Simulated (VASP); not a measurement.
# YIn (Pm-3m) in VASP: single point with r2SCAN

Aim: the single point of YIn with r2SCAN.

Everything below comes from runs of VASP 6.6.1. Logs are shortened: lines on timing, memory, paths and dates and some standing lists are left out, and cuts for length are marked.

### Step 1. The crystal as given

The structure is cubic, space group Pm-3m (No. 221). Conventional cell: a = 3.810 Å, b = 3.810 Å, c = 3.810 Å, α = 90.00°, β = 90.00°, γ = 90.00°. Y (site symmetry m-3m) is surrounded by 8 In at 3.30 Å. In (site symmetry m-3m) has 8 Y at 3.30 Å as nearest neighbours.

### Step 2. Single point, r2SCAN

Contents of POSCAR:

```
YIn
1.0
    3.8100000000      0.0000000000      0.0000000000
    0.0000000000      3.8100000000      0.0000000000
    0.0000000000      0.0000000000      3.8100000000
Y In
1 1
Direct
    0.5000000000      0.5000000000      0.5000000000
    0.0000000000      0.0000000000      0.0000000000
```

Contents of INCAR.step1:

```
SYSTEM = YIn
  ALGO = Normal
  EDIFF = 1E-4
  ENCUT = 520
  GGA = PE
  ISMEAR = -1
  LASPH = .True.
  LCHARG = .False.
  LREAL = .False.
  LWAVE = .True.
  NBANDS = 19
  NELM = 100
  PREC = Accurate
  SIGMA = 0.03
```

Contents of INCAR.step2:

```
SYSTEM = YIn
  ALGO = Normal
  EDIFF = 1E-7
  ENCUT = 520
  ISIF = 2
  ISMEAR = -1
  ISTART = 1
  LASPH = .True.
  LCHARG = .True.
  LELF = .True.
  LMIXTAU = .True.
  LREAL = .False.
  LVHAR = .True.
  LWAVE = .False.
  METAGGA = R2SCAN
  NBANDS = 19
  NELM = 100
  PREC = Accurate
  SIGMA = 0.03
```

Contents of KPOINTS:

```
k-points
0
Gamma
  10 10 10
  0 0 0
```

Potentials or basis: VASP PAW PBE potentials, release 64 (Y_sv, In_d).

The run is started by

```bash
> cat potpaw_PBE.64/Y_sv/POTCAR potpaw_PBE.64/In_d/POTCAR > POTCAR
> cp INCAR.step1 INCAR
> mpirun -np 1 vasp_std > vasp.out
> cp INCAR.step2 INCAR
> mpirun -np 1 vasp_std > vasp.out
```

OUTCAR:

```text
SYSTEM = YIn
   EDIFF = 1E-7
   ENCUT = 520
   ISIF = 2
   ISMEAR = -1
   ISTART = 1
   LASPH = .True.
   LREAL = .False.
   METAGGA = R2SCAN
   NELM = 100
   PREC = Accurate

 ion  position               nearest neighbor table
   1  0.500  0.500  0.500-   2 3.30   2 3.30   2 3.30   2 3.30   2 3.30   2 3.30   2 3.30   2 3.30

   2  0.000  0.000  0.000-   1 3.30   1 3.30   1 3.30   1 3.30   1 3.30   1 3.30   1 3.30   1 3.30

  LATTYP: Found a simple cubic cell.
 ALAT       =     3.8100000000

  Lattice vectors:

 A1 = (   3.8100000000,   0.0000000000,   0.0000000000)
 A2 = (   0.0000000000,   3.8100000000,   0.0000000000)
 A3 = (   0.0000000000,   0.0000000000,   3.8100000000)

Analysis of symmetry for initial positions (statically):
=====================================================================
 Subroutine PRICEL returns:
 Original cell was already a primitive cell.

 Routine SETGRP: Setting up the symmetry group for a
 simple cubic supercell.

 Subroutine GETGRP returns: Found 48 space group operations
 (whereof 48 operations were pure point group operations)
 out of a pool of 48 trial point group operations.

The static configuration has the point symmetry O_h .

Analysis of symmetry for dynamics (positions and initial velocities):
=====================================================================
 Subroutine PRICEL returns:
 Original cell was already a primitive cell.

 Routine SETGRP: Setting up the symmetry group for a
 simple cubic supercell.

 Subroutine GETGRP returns: Found 48 space group operations
 (whereof 48 operations were pure point group operations)
 out of a pool of 48 trial point group operations.

The dynamic configuration has the point symmetry O_h .

 Subroutine INISYM returns: Found 48 space group operations
 (whereof 48 operations are pure point group operations),
 and found     1 'primitive' translations

----------------------------------------------------------------------------------------

                                     Primitive cell

  volume of cell :      55.3063

  direct lattice vectors                    reciprocal lattice vectors
     3.810000000  0.000000000  0.000000000     0.262467192  0.000000000  0.000000000
     0.000000000  3.810000000  0.000000000     0.000000000  0.262467192  0.000000000
     0.000000000  0.000000000  3.810000000     0.000000000  0.000000000  0.262467192

  length of vectors
     3.810000000  3.810000000  3.810000000     0.262467192  0.262467192  0.262467192

  position of ions in fractional coordinates (direct lattice)
     0.500000000  0.500000000  0.500000000
     0.000000000  0.000000000  0.000000000

  ion indices of the primitive-cell ions
   primitive index   ion index
                 1           1
                 2           2

----------------------------------------------------------------------------------------

 KPOINTS: k-points

Automatic generation of k-mesh.
 Grid dimensions read from file:
 generate k-points for:   10   10   10

 Generating k-lattice:

  Cartesian coordinates                     Fractional coordinates (reciprocal lattice)
     0.026246719  0.000000000  0.000000000     0.100000000  0.000000000  0.000000000
     0.000000000  0.026246719  0.000000000     0.000000000  0.100000000  0.000000000
     0.000000000  0.000000000  0.026246719     0.000000000  0.000000000  0.100000000

  Length of vectors
     0.026246719  0.026246719  0.026246719

  Shift w.r.t. Gamma in fractional coordinates (k-lattice)
     0.000000000  0.000000000  0.000000000

 Subroutine IBZKPT returns following result:
 ===========================================

 Found     56 irreducible k-points:

 Following reciprocal coordinates:
            Coordinates               Weight
  0.000000  0.000000  0.000000      1.000000
  0.100000  0.000000  0.000000      6.000000
  0.200000  0.000000  0.000000      6.000000
  0.300000  0.000000  0.000000      6.000000
  0.400000  0.000000  0.000000      6.000000
  0.500000  0.000000  0.000000      3.000000
[... 16 lines left out ...]
  0.200000  0.100000  0.100000     24.000000
  0.300000  0.100000  0.100000     24.000000
 [... further k-points ...]
   k-points           NKPTS =     56   k-points in BZ     NKDIM =     56   number of bands    NBANDS=     19
   number of dos      NEDOS =    301   number of ions     NIONS =      2
   total plane-waves  NPLWV =  21952
   dimension x,y,z NGX =    28 NGY =   28 NGZ =   28
   dimension x,y,z NGXF=    56 NGYF=   56 NGZF=   56
   ions per type =               1   1
   NGX,Y,Z   is equivalent  to a cutoff of  12.22, 12.22, 12.22 a.u.
   NGXF,Y,Z  is equivalent  to a cutoff of  24.44, 24.44, 24.44 a.u.
 SYSTEM =  YIn
   PREC   = accura    normal or accurate (medium, high low for compatibility)
   ISTART =      1    job   : 0-new  1-cont  2-samecut
   ICHARG =      0    charge: 1-file 2-atom 10-const
   ISPIN  =      1    spin polarized calculation?
   LNONCOLLINEAR =      F non collinear calculations
   LSORBIT =      F    spin-orbit coupling
   LASPH  =      T    aspherical Exc in radial PAW
   ENCUT  =  520.0 eV  38.22 Ry    6.18 a.u.   7.08  7.08  7.08*2*pi/ulx,y,z
   NELM   =    100;   NELMIN=  2; NELMDL=  0     # of ELM steps
   EDIFF  = 0.1E-06   stopping-criterion for ELM
   LREAL  =      F    real-space projection
   EDIFFG = 0.1E-05   stopping-criterion for IOM
   NSW    =      0    number of steps for IOM
   IBRION =     -1    ionic relax: 0-MD 1-quasi-New 2-CG
   NFREE  =      0    steps in history (QN), initial steepest desc. (CG)
   ISIF   =      2    stress and relaxation
   ISYM   =      2    0-nonsym 1-usesym 2-fastsym
   POTIM  = 0.5000    time-step for ionic-motion
   TEBEG  =    0.0;   TEEND  =   0.0 temperature during run
   PSTRESS=    0.0 pullay stress
   NELECT =      24.0000    total number of electrons
   NUPDOWN=      -1.0000    fix difference up-down
   EMIN   =  10.00;   EMAX   =-10.00  energy-range for DOS
   EFERMI =   0.00;   METHOD = LEGACY
   ISMEAR =    -1;   SIGMA  =   0.03  broadening in eV -4-tet -1-fermi 0-gaus
   EFERMI_NEDOS =   21; number of points for ismear=-14 and -15
   IALGO  =     38    algorithm
   IMIX   =      4    mixing-type and parameters
     AMIX     =   0.40;   BMIX     =  1.00
     AMIX_MAG =   1.60;   BMIX_MAG =  1.00
  volume/ion in A,a.u.               =      27.65       186.61
  Fermi-wavevector in a.u.,A,eV,Ry     =   1.239425  2.342174 20.900922  1.536174
  Thomas-Fermi vector in A             =   2.373909
   LORBIT       =      0    0 simple, 1 ext, 2 COOP (PROOUT), +10 PAW based schemes
   METAGGA = R2SCAN    functional components
   LHFCALC =     F    Hartree Fock is set to
   AEXX    =    0.0000 exact exchange contribution
   IVDW    =     0    specifies the selected vdW correction
   LEPSILON=     F    determine dielectric tensor
   LRPA    =     F    only Hartree local field effects (RPA)
 non-spin polarized calculation
  energy-cutoff  :      520.00
  volume of cell :       55.31
 maximum number of plane-waves:      1504
   NGX = 15   NGY = 15   NGZ = 15

 number of electron      23.9999987 magnetization

 Free energy of the ion-electron system (eV)
  ---------------------------------------------------
  ext. energy  EPLUGINS =         0.00000000
  ---------------------------------------------------
  free energy    TOTEN  =       -44.07907465 eV

  energy without entropy =      -44.07636756  energy(sigma->0) =      -44.07772110

 E-fermi :   5.8162     XC(G=0): -10.8479

 val. band max:        5.8106746814   @ k =   0.5000   0.5000   0.3000
 cond. band min:       5.8775437150   @ k =   0.4000   0.1000   0.0000
 fundamental gap:      0.0668690336
 Fermi energy:         5.8161801861

 k-point     1 :       0.0000    0.0000    0.0000
  band No.  band energies     occupation
      1     -39.0018      2.00000
      2     -18.2532      2.00000
      3     -18.2532      2.00000
      4     -18.2532      2.00000
      5      -9.2405      2.00000
      6      -9.2405      2.00000
[... 11 lines left out ...]
     18       9.3246      0.00000
     19      12.5341      0.00000

 k-point     2 :       0.1000    0.0000    0.0000
  band No.  band energies     occupation
      1     -39.0007      2.00000
      2     -18.2721      2.00000
      3     -18.2518      2.00000
      4     -18.2518      2.00000
      5      -9.2391      2.00000
      6      -9.2282      2.00000
[... 11 lines left out ...]
     18       9.9690      0.00000
     19      13.0749      0.00000

 k-point     3 :       0.2000    0.0000    0.0000
  band No.  band energies     occupation
      1     -38.9979      2.00000
      2     -18.3211      2.00000
      3     -18.2483      2.00000
      4     -18.2483      2.00000
      5      -9.2357      2.00000
      6      -9.1960      2.00000
[... 11 lines left out ...]
     18      10.9412      0.00000
     19      13.7991      0.00000

 k-point     4 :       0.3000    0.0000    0.0000
  band No.  band energies     occupation
      1     -38.9945      2.00000
      2     -18.3809      2.00000
      3     -18.2440      2.00000
      4     -18.2440      2.00000
      5      -9.2315      2.00000
      6      -9.1728      2.00000
[... 11 lines left out ...]
     18      12.0211      0.00000
     19      13.1716      0.00000

 k-point     5 :       0.4000    0.0000    0.0000
  band No.  band energies     occupation
      1     -38.9917      2.00000
      2     -18.4287      2.00000
      3     -18.2405      2.00000
      4     -18.2405      2.00000
      5      -9.2281      2.00000
      6      -9.1787      2.00000
[... 11 lines left out ...]
     18      13.2095      0.00000
     19      13.2095      0.00000
[... 334 lines left out ...]
      2     -18.4147      2.00000
      3     -18.4147      2.00000
      4     -18.2191      2.00000
      5      -9.2556      2.00000
      6      -9.2002      2.00000
[... 11 lines left out ...]
     18      11.1943      0.00000
     19      11.5718      0.00000

 k-point    22 :       0.1000    0.1000    0.1000
  band No.  band energies     occupation
      1     -38.9986      2.00000
      2     -18.2720      2.00000
      3     -18.2675      2.00000
      4     -18.2675      2.00000
      5      -9.2203      2.00000
      6      -9.2203      2.00000
[... 11 lines left out ...]
     18      10.2340      0.00000
     19      14.3269      0.00000

 k-point    23 :       0.2000    0.1000    0.1000
  band No.  band energies     occupation
      1     -38.9958      2.00000
      2     -18.3174      2.00000
      3     -18.2658      2.00000
      4     -18.2639      2.00000
      5      -9.2175      2.00000
      6      -9.1883      2.00000
[... 11 lines left out ...]
     18      10.9650      0.00000
     19      14.6121      0.00000

 k-point    24 :       0.3000    0.1000    0.1000
  band No.  band energies     occupation
      1     -38.9924      2.00000
      2     -18.3761      2.00000
      3     -18.2604      2.00000
      4     -18.2594      2.00000
      5      -9.2139      2.00000
      6      -9.1822      2.00000
[... 11 lines left out ...]
     18      11.9645      0.00000
     19      13.8232      0.00000

 [... further k-points ...]
[... 5 lines left out ...]
  --------------------------------------------------------------------------------------
  -------------------------------------------------------------------------------------
  Total       -0.8743653     -0.8743653     -0.8743653     -0.0000000      0.0000000      0.0000000
  in kB      -25.3296147    -25.3296147    -25.3296147     -0.0000000      0.0000000      0.0000000
  external PRESSURE =     -25.3296147 kB  Pullay stress =       0.0000000 kB

 VOLUME and BASIS-vectors are now :
 -----------------------------------------------------------------------------
  energy-cutoff  :      520.00
  volume of cell :       55.31
      direct lattice vectors                 reciprocal lattice vectors
     3.810000000  0.000000000  0.000000000     0.262467192  0.000000000  0.000000000
     0.000000000  3.810000000  0.000000000     0.000000000  0.262467192  0.000000000
     0.000000000  0.000000000  3.810000000     0.000000000  0.000000000  0.262467192

 POSITION                                       TOTAL-FORCE (eV/Angst)
 -----------------------------------------------------------------------------------
      1.90500      1.90500      1.90500         0.000000      0.000000      0.000000
      0.00000      0.00000      0.00000         0.000000      0.000000      0.000000
 -----------------------------------------------------------------------------------
    total drift:                                0.000000      0.000000      0.000000

  FREE ENERGIE OF THE ION-ELECTRON SYSTEM (eV)
  ---------------------------------------------------
  free  energy   TOTEN  =       -44.0790746453 eV

  energy  without entropy=      -44.0763675560  energy(sigma->0) =      -44.07772110
```

It took 2.6 min on 1 thread of AMD EPYC 7R43 (Zen 3), shared host; peak memory 0.19 GiB.

What came out:

| Item | Value |
| --- | --- |
| Free energy | -44.0791 eV |
| Pressure | -2.5 GPa |
| Band gap on the k mesh | none (metal or under the smearing width) |

Caveat: the PAW data sets were made with another functional, which shifts forces and pressure a little.
